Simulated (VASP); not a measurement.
# AlAs: input slips in a phonon run and what they do, part 3 of 3

Some phonon runs on AlAs get a fault in the input on purpose. Which of them show, and how? The starting structure is a measured crystal structure from the Crystallography Open Database.

VASP 6.6.1.

Results so far: reference T2 359.0 cm⁻¹; finite displacements, else as the reference T2 358.9 cm⁻¹; one-sided displacements T2 358.9 cm⁻¹; a structure that was not relaxed T2 353.8 cm⁻¹; a cutoff far too low T2 365.9 cm⁻¹.

### 7. Modes with a k mesh far too coarse

Level of this step: LDA; plane waves and PAW (As, Al) (VASP).

A slip made on purpose: a k mesh far too coarse. Against step 2 the input has a 2×2×2 mesh (also changed: NELM and KPAR).

Input file INCAR:

```
SYSTEM = AlAs
PREC = Accurate
ENCUT = 450
EDIFF = 1E-08
NELM = 60
ISMEAR = 0
SIGMA = 0.03
LREAL = .FALSE.
ALGO = Normal
GGA = CA
NBANDS = 10
LORBIT = 11
LWAVE = .FALSE.
LCHARG = .FALSE.
IBRION = 8
LEPSILON = .TRUE.
ISIF = 2
```

Input file POSCAR:

```
AlAs
1.0
    0.0000000000      2.8188019897      2.8188019897
    2.8188019897      0.0000000000      2.8188019897
    2.8188019897      2.8188019897      0.0000000000
As Al
1 1
Direct
    0.7500000000      0.7500000000      0.7500000000
    0.0000000000      0.0000000000      0.0000000000
```

Input file KPOINTS:

```
Automatic mesh
0
Gamma
2 2 2
0 0 0
```

Potentials, in the order of the species: As and Al (LDA family, release 64).

On the command line:

```bash
mpirun -np 2 vasp_std
```

The log of the run:

```text
[banner, memory and clock lines left out]
running    2 mpi-ranks, on    1 nodes
[...]
LDA part: xc-table for (Slater(with rela. corr.)+CA(PZ))
 , standard interpolation
 POSCAR, INCAR and KPOINTS ok, starting setup
[...]
entering main loop
       N       E                     dE             d eps       ncg     rms          rms(c)
DAV:   1     0.141127983704E+02    0.14113E+02   -0.27653E+03    60   0.516E+02
DAV:   2    -0.830827394830E+01   -0.22421E+02   -0.21205E+02    98   0.824E+01
DAV:   3    -0.909727682833E+01   -0.78900E+00   -0.78841E+00    88   0.165E+01
DAV:   4    -0.910084249686E+01   -0.35657E-02   -0.35655E-02    74   0.125E+00
[...]
DAV:  11    -0.844217072464E+01   -0.12799E-04   -0.95218E-06    72   0.176E-02    0.938E-03
DAV:  12    -0.844217054006E+01    0.18458E-06   -0.16133E-06    70   0.608E-03    0.270E-03
DAV:  13    -0.844217054008E+01   -0.26148E-10   -0.42735E-08    88   0.129E-03
   1 F= -.84421705E+01 E0= -.84421705E+01  d E =-.247856E-14
[...]
first order change of Fermi-energy   0.17603E-01
 force on displaced ion       1 direction 1 :  -9.817   0.000   0.000
 Born effective charge ion    1 direction 1 : -10.267   0.000   0.000
 Linear response progress:
  Degree of freedom:   2/  2
       N       E                     dE             d eps       ncg     rms          rms(c)
RMM:   1    -0.680091220635E-02   -0.68009E-02    0.42491E-03   225   0.542E-01
RMM:   2    -0.614159393868E-02    0.65932E-03   -0.76061E-04   171   0.107E-01    0.565E-02
RMM:   3    -0.602432223389E-02    0.11727E-03   -0.82916E-05   176   0.241E-02    0.339E-02
RMM:   4    -0.598488857004E-02    0.39434E-04   -0.19007E-05   172   0.245E-02    0.405E-03
RMM:   5    -0.597647237845E-02    0.84162E-05   -0.58174E-06   176   0.461E-03    0.742E-04
RMM:   6    -0.597340176438E-02    0.30706E-05    0.72734E-07   175   0.862E-04    0.319E-04
RMM:   7    -0.597222803366E-02    0.11737E-05    0.49100E-07   177   0.356E-04    0.660E-05
RMM:   8    -0.597222839040E-02   -0.35674E-09    0.28028E-08   178   0.707E-05    0.181E-05
 first order change of Fermi-energy  -0.17685E-01
 force on displaced ion       2 direction 1 :  -9.820  -0.000  -0.000
 Born effective charge ion    2 direction 1 :  -0.181   0.000   0.000
 Born effective charges drift removed
 Linear response finished
```

Run time: 13 s. Hardware: 2 MPI ranks of Intel Xeon Platinum 8259CL at 2.50GHz (Skylake/Cascade Lake), shared host; peak memory 0.25 GiB; 26 s of CPU time.

Parts of OUTCAR (step 7):

```text
  Total        1.4670854      1.4670854      1.4670854     -0.0000000     -0.0000000     -0.0000000
  in kB       52.4737693     52.4737693     52.4737693     -0.0000000     -0.0000000     -0.0000000
  external PRESSURE =      52.4737693 kB  Pullay stress =       0.0000000 kB

 POSITION                                       TOTAL-FORCE (eV/Angst)
 -----------------------------------------------------------------------------------
      4.22820      4.22820      4.22820        -0.000000     -0.000000     -0.000000
      0.00000      0.00000      0.00000         0.000000      0.000000      0.000000
 -----------------------------------------------------------------------------------
    total drift:                               -0.000000     -0.000000     -0.000000

 MACROSCOPIC STATIC DIELECTRIC TENSOR (including local field effects in DFT)
 ------------------------------------------------------
          51.580747    -0.000000     0.000000
          -0.000000    51.580747     0.000000
           0.000000     0.000000    51.580747
 ------------------------------------------------------

 MACROSCOPIC STATIC DIELECTRIC TENSOR IONIC CONTRIBUTION
 ------------------------------------------------------
          10.469608    -0.000000    -0.000000
          -0.000000    10.469608    -0.000000
          -0.000000    -0.000000    10.469608
 ------------------------------------------------------

[... 1 part as in an earlier step ...]

[... 1 further part left out ...]
```

With a k mesh far too coarse the mode is T2 366.9 cm⁻¹, +7.9 cm⁻¹ from the reference.

### 8. Comparison

| run | T2 | method | core minutes |
| --- | --- | --- | --- |
| reference | 359.0 | perturbation theory | 6.03 |
| finite displacements, else as the reference | 358.9 | finite displacements | 1.77 |
| one-sided displacements | 358.9 | finite displacements | 1.37 |
| a structure that was not relaxed | 353.8 | perturbation theory | 6.63 |
| a cutoff far too low | 365.9 | perturbation theory | 0.647 |
| a k mesh far too coarse | 366.9 | perturbation theory | 0.447 |

Modes are in cm⁻¹, degenerate ones as one, matched between runs by symmetry and order. A number in brackets counts the listed modes of one symmetry from the lowest. The symmetry labels come from an automatic analysis and can be wrong where levels nearly coincide. Core minutes are wall time times ranks of the run shown, on a shared host.

### 9. Results

```
T2, reference                                   : 359.0 cm⁻¹
T2, finite displacements, else as the reference : 358.9 cm⁻¹
T2, one-sided displacements                     : 358.9 cm⁻¹
T2, a structure that was not relaxed            : 353.8 cm⁻¹
T2, a cutoff far too low                        : 365.9 cm⁻¹
T2, a k mesh far too coarse                     : 366.9 cm⁻¹
```

What this shows: Finished, but with signs in the output that stand out against the reference: a structure that was not relaxed, with modes off by up to -5.2 cm⁻¹, in T2 (signs: a pressure of -0.9 GPa on the undisplaced cell); a cutoff far too low, with modes off by up to +6.9 cm⁻¹, in T2 (signs: a pressure of -1.7 GPa on the undisplaced cell); a k mesh far too coarse, with modes off by up to +7.9 cm⁻¹, in T2 (signs: a pressure of 5.2 GPa on the undisplaced cell). Little came of one-sided displacements in this material. Runs with finite displacements are held against the sound run of that kind. The dielectric constants and Born charges in the logs aren't compared here; at a small gap they can be far off, and in a run without a gap they mean nothing. The frequencies are harmonic, and the splitting of polar modes by their long-range field is left out. Further runs on this material are not shown.

[Lines on the potential files, build, host, timing and source positions are cut from VASP's logs without a mark.]

[Logs are printed without paths, hosts, clocks, repeated set-up lines and the standing remarks that a program may print on its own settings, such as how far it seeks lower states.]

[Hosts, paths, dates, database ids (printed as entryN), source tags and the programs' standing remarks are cut or masked in the printed files.]
